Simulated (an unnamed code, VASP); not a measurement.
# AlRu: VASP beside the unnamed code, part 2 of 2

One calculation is typed for both programs; each brings its own data sets. How far apart do they land? The cell is taken from a series of runs on this material, whose earlier steps may have relaxed, scaled, displaced or heated it; both programs get it as it stands.

VASP 6.6.1 and the unnamed code.

So far: The structure; VASP: zone-centre phonons, LDA.

### Step 3. The unnamed code: zone-centre phonons, LDA

Level of this step: the unnamed code beside VASP: Kohn-Sham DFT, plane waves, LDA (unnamed code).

The unnamed code runs on its PAW soft_1 files.

The same cell, functional (in two slightly different forms), mesh and smearing now go to the unnamed code, which takes its cutoff from its data sets.

File input.yaml:

```yaml
crystal:
  lattice:
    - [2.9924416554, 0.0498058579, 0.0]
    - [0.0498058579, 2.9924416554, 0.0]
    - [0.0, 0.0, 2.9198624018]
  atoms:
    - { symbol: Al, position: [0.0, 0.0, 0.0] }
    - { symbol: Ru, position: [0.5, 0.5, 0.5] }
kpoints:
  mp_grid: { grid: [16, 16, 16] }
hamiltonian:
  xc: lda
  pseudopotentials: { kind: paw, paw: { folder: soft_1 }, xc_functional: pbe }
scf:
  occupations: { method: methfessel_paxton, width: 0.2 }
output:
  eigenvalues: true
phonons:
  method: dfpt
```

Started as:

```bash
$ dft run input.yaml --threads 4 --pin off --max-ram 10240MiB --backend cpu --events-out ev --progress --plain --runs-dir out
```

Numbers of over 12 decimals in the logs are rounded to 6 here.

The log of the run:

```text
zone centre: on kpoints.mp_grid the ground state, and the responses unless they are solved on pairs of k-points, stand on 1170 of the mesh's 4096 k-points, reduced under 4 symmetry operations, with k and −k counted as one. Each operation leaves every solved displacement unchanged or reverses it
Engine: dft, aarch64-unknown-linux-gnu
Pseudopotentials: kind: paw
Pseudopotential: Al, paw, valence charge 3, recommended cutoff 420 eV (normal), soft_1/Al.paw
Pseudopotential: Ru, paw, valence charge 16, recommended cutoff 420 eV (normal), soft_1/Ru.paw
Functional definition: SPW92
  exchange = slater_x
  correlation = pw_c
Crystal: 2 atoms, lattice volume = 26.139 Å³
Basis set: ecut = 420 eV, 485 PW (Γ), exchange–correlation on 48×48×40 points (8 copies of the dense FFT grid, shifted against one another)
Bands: 14, of which v1, the nominal top of the filled ones, is band 10 counted from 1 (9 counted from 0)
Symmetry: 8 space group operations
k-points: 1170 of 4096 (irreducible under 4 space group operations)
Non-local potential: Al, projectors of the file, l = 0: 2, l = 1: 2, l = 2: 1
Non-local potential: Ru, projectors of the file, l = 0: 3, l = 1: 2, l = 2: 2, l = 3: 1
PAW form: soft (Blöchl's): semilocal exchange-correlation on the pseudo side does not see the compensation charge
PAW frozen core: Al, regenerated for the run's functional, and the local potential with it (the file was generated under x = pbe(κ = 0.804, μ = 0.219515), c = pbe(β = 0.066725))
PAW frozen core: Ru, regenerated for the run's functional, and the local potential with it (the file was generated under x = pbe(κ = 0.804, μ = 0.219515), c = pbe(β = 0.066725))
PAW one-centre angular grid: Al, 110 points (default); XC on 64 Gauss nodes
PAW one-centre angular grid: Ru, 590 points (default); XC on 64 Gauss nodes
Initial density: superposition of atomic densities (chi_scale 0.1, normalization cell, long waves kept (reshape's long-wave potential 0.00 eV rms))
Initial wavefunctions: pseudopotential atomic-orbital guess
Functional: x = slater, c = lda
SCF iter   1: F=—  HF=-6273.529074 eV  |F-HF|=—  |Δ(HF+E_count)|=         —  Δρ=1.16e-1  dr2=4.18e0  ethr=3.10e-3  ⟨swp⟩=4.7  Hψ=79404  notcnv=0
preconditioner: auto → none  [metal: Δε(μ)=0.005 eV  Ē_g=8.928 eV  σ=0.200 eV  W_gap=0.02  n_scr=6 (ndim 8)  ℏωp=24.1 eV  f_vac=0.000  D(μ)=1.40/eV (n_scr^D=18)  sad-step TF]
SCF iter   2: F=—  HF=-6272.839198 eV  |F-HF|=—  |Δ(HF+E_count)|=   6.90e-1  S|Δr|=    0.00e0  Δρ=6.87e-2  dr2=1.53e0  ethr=3.10e-3  ⟨swp⟩=3.0  Hψ=37103  notcnv=0  defer=76
SCF iter   3: F=—  HF=-6272.477334 eV  |F-HF|=—  |Δ(HF+E_count)|=   3.62e-1  S|Δr|=    0.00e0  Δρ=4.03e-3  dr2=4.44e-3  ethr=3.10e-3  ⟨swp⟩=2.1  Hψ=27035  notcnv=0  defer=76
SCF iter   4: F=—  HF=-6272.476645 eV  |F-HF|=—  |Δ(HF+E_count)|=   6.89e-4  S|Δr|=    0.00e0  Δρ=5.65e-4  dr2=2.20e-5  ethr=2.33e-5  ⟨swp⟩=1.3  Hψ=26640  notcnv=0  defer=76
SCF iter   5: F=—  HF=-6272.476654 eV  |F-HF|=—  |Δ(HF+E_count)|=   9.13e-6  S|Δr|=    0.00e0  Δρ=1.91e-4  dr2=5.06e-6  ethr=1.16e-7  ⟨swp⟩=2.0  Hψ=27016  notcnv=0  defer=76
SCF iter   6: F=—  HF=-6272.476652 eV  |F-HF|=—  |Δ(HF+E_count)|=   2.13e-6  S|Δr|=    0.00e0  Δρ=2.64e-5  dr2=6.10e-8  ethr=2.66e-8  ⟨swp⟩=2.6  Hψ=27750  notcnv=0  defer=76
SCF iter   7: F=—  HF=-6272.476653 eV  |F-HF|=—  |Δ(HF+E_count)|=   1.32e-6  S|Δr|=    0.00e0  Δρ=6.30e-6  dr2=7.45e-9  ethr=3.21e-10  ⟨swp⟩=2.0  Hψ=27049  notcnv=0  defer=76
SCF iter   8: F=—  HF=-6272.476653 eV  |F-HF|=—  |Δ(HF+E_count)|=   2.45e-9  S|Δr|=    0.00e0  Δρ=1.22e-6  dr2=2.48e-10  ethr=3.92e-11  ⟨swp⟩=2.9  Hψ=27318  notcnv=0  defer=76
SCF iter   9: F=-6272.476653 eV  HF=-6272.476653 eV  |F-HF|=9.09e-13  |Δ(HF+E_count)|=  1.03e-10  S|Δr|=    0.00e0  Δρ=1.50e-7  dr2=3.59e-12  ethr=1.00e-12  ⟨swp⟩=5.5  Hψ=68459  notcnv=0
SCF 1 converged in 9 iterations: F = -6272.476653 eV  dr2 = 3.59e-12
  greatest PAW one-centre occupation: 1.000 electrons in one spin orbital (limit 2), on the Ru atom at site 1 (counted from 0), in its partial waves of l = 0
DFPT response loops at Γ: preconditioner auto → Kerker (q_TF=auto, 2.587 Å⁻¹) (partly filled bands, converged f_vac=0.000); β = 1.00, the filter's whole step (`scf.mixing.beta` (0.50) is not read by the response loops under this deck's `scf.mixing.preconditioner`; to damp them name `kerker` or `kerker_dos`, under which they read `scf.mixing.beta`, and type it under 1.00, their step now; both keys bind the ground state too); Broyden in place of MSR1
SCF converged after 9 iterations
Stability not checked: this state was not tested for a lower state beside it, because cold or Methfessel-Paxton smearing, or corrected tetrahedra, fill the levels in a way that the test cannot read (fill_not_monotonic; see scf.lower_state_search)
Free energy (F): -6272.476653 eV
Harris-Foulkes:  -6272.476653 eV  (|F-HF|=9.09e-13)
Internal energy: -6272.475341 eV  (E = F + TS)
E sigma→0 (E₀):  -6272.476325 eV
Entropy (-TS):   -0.001312 eV (-0.656 meV/atom)
Fermi energy:    16.204641 eV
--- Per-component energies (eV) ---
  E_band       = -118.470606
  E_kinetic    = 489.497862
  E_local      = -1795.106268  (includes V_loc(G=0)·N_el)
  E_nonlocal   = 431.826049
  E_hartree    = 649.050079
  E_xc         = -208.772647
  E_vxc        = -247.007009  (∫ρ·V_xc dr)
  E_paw        = -3829.033398  (= ΣΔE_a)
  E_vpaw       = -295.781936  (= ΣTr[D̂ρ^β])
  E_aug_tail   = 0.000593  (compensation charges beyond the density's cutoff)
  E_ewald      = -2010.565012
  E_core_change = 0.627401  (= ΣΔE_core)
  E_smearing   = -0.001312  (= −TS)
  E_closure    = -0.000000  (closes the sum)
  Σ components = -6272.476653   (vs F -6272.476653, Δ=0.00e0)
--- Band table (eV; the first three rows and the last of 1170) ---
  k-point 0: bands = [... 6 lower, 12.4709, 16.2635, 16.3614, 16.5163, 22.0622, 22.1122, 22.8419, 27.2512]
  k-point 1: bands = [... 6 lower, 12.5036, 16.2465, 16.2747, 16.4082, 22.2341, 22.2691, 22.4175, 27.2027]
  k-point 2: bands = [... 6 lower, 12.5988, 15.9477, 16.1250, 16.3068, 21.4832, 22.6994, 22.7038, 26.7192]
  k-point 1169: bands = [... 6 lower, 11.4743, 17.7604, 17.9458, 18.7832, 20.0467, 20.5146, 20.5854, 24.7276]
--- Phonons (Γ-DFPT): 4 representative perturbations + reference, on 1170 of 4096 k-points (Σ response iterations 12) ---
  k mesh reduced under 4 symmetry operations, with k and −k counted as one. Each operation leaves every solved displacement unchanged or reverses it
  ASR residual: 6.472e-5 → 0.000e0 eV/Å²; symmetrization residual: 1.576e-6 eV/Å²
  ASR residual per site (eV/Å²): 2.70e-5 6.47e-5
  Γ frequencies (cm⁻¹): 0.00 0.00 0.00 293.26 313.25 341.07
  non-analytic LO–TO correction: not included (Born effective charges unavailable; polar crystals: no LO–TO splitting at Γ)
```

Run time: 37 s. Hardware: 4 threads of Arm Neoverse V1, shared host; peak memory 1.3 GiB.

Reading the cycles: dr2 is the Hartree energy of the density residual (eV), the measure of convergence; HF is the Harris–Foulkes estimate of the energy, which meets the free energy F at convergence.

### Step 4. Differences

Known differences besides the potentials themselves: the two LDA forms differ slightly; the data sets hold 19 valence electrons in the unnamed code (on its PAW soft_1 files) and 17 in VASP; the cutoff is 420 eV in the unnamed code and 500 eV in VASP; VASP's log shows a relativistic correction to its local exchange, the unnamed code's none. Total energies have different zeros and are not compared.

Both answers:

```tsv
quantity	unnamed code	VASP	difference
optical mode 1 (cm⁻¹)	293.3	295.8	-0.87 %
optical mode 2 (cm⁻¹)	313.2	315.9	-0.85 %
optical mode 3 (cm⁻¹)	341.1	344.1	-0.88 %
```

Modes are paired by rising frequency, not by their patterns, so a pair may set unlike modes beside each other; they are those without the splitting of longitudinal modes.

### Step 5. Outcome

| Quantity | Value |
| --- | --- |
| r.m.s. difference of the optical zone-centre modes, each program's sorted by frequency (zone-centre phonons, LDA) | 2.8 cm⁻¹ |
| difference in optical mode 3 (zone-centre phonons, LDA) | -0.9 % |

In words: The r.m.s. difference of the optical zone-centre modes, each program's sorted by frequency is 2.8 cm⁻¹ (zone-centre phonons, LDA). The data sets hold unlike numbers of valence electrons (19 in the unnamed code and 17 in VASP), so part of the differences may come from the potentials. Among the rows given in per cent, the largest difference of the zone-centre phonons, LDA pair is in optical mode 3, -0.9 %. Such differences can come from data sets, numerical settings and the points named under the comparisons, not from the functional's error against experiment.

[Lines on the potential files, build, host, timing and source positions are cut from VASP's logs without a mark.]

[Logs are printed without paths, hosts, clocks, repeated set-up lines and the standing remarks that a program may print on its own settings, such as how far it seeks lower states.]

[Hosts, paths, dates, database ids (printed as entryN), source tags and the programs' standing remarks are cut or masked in the printed files.]

[VASP runs that did not converge can be left out without a line of their own.]
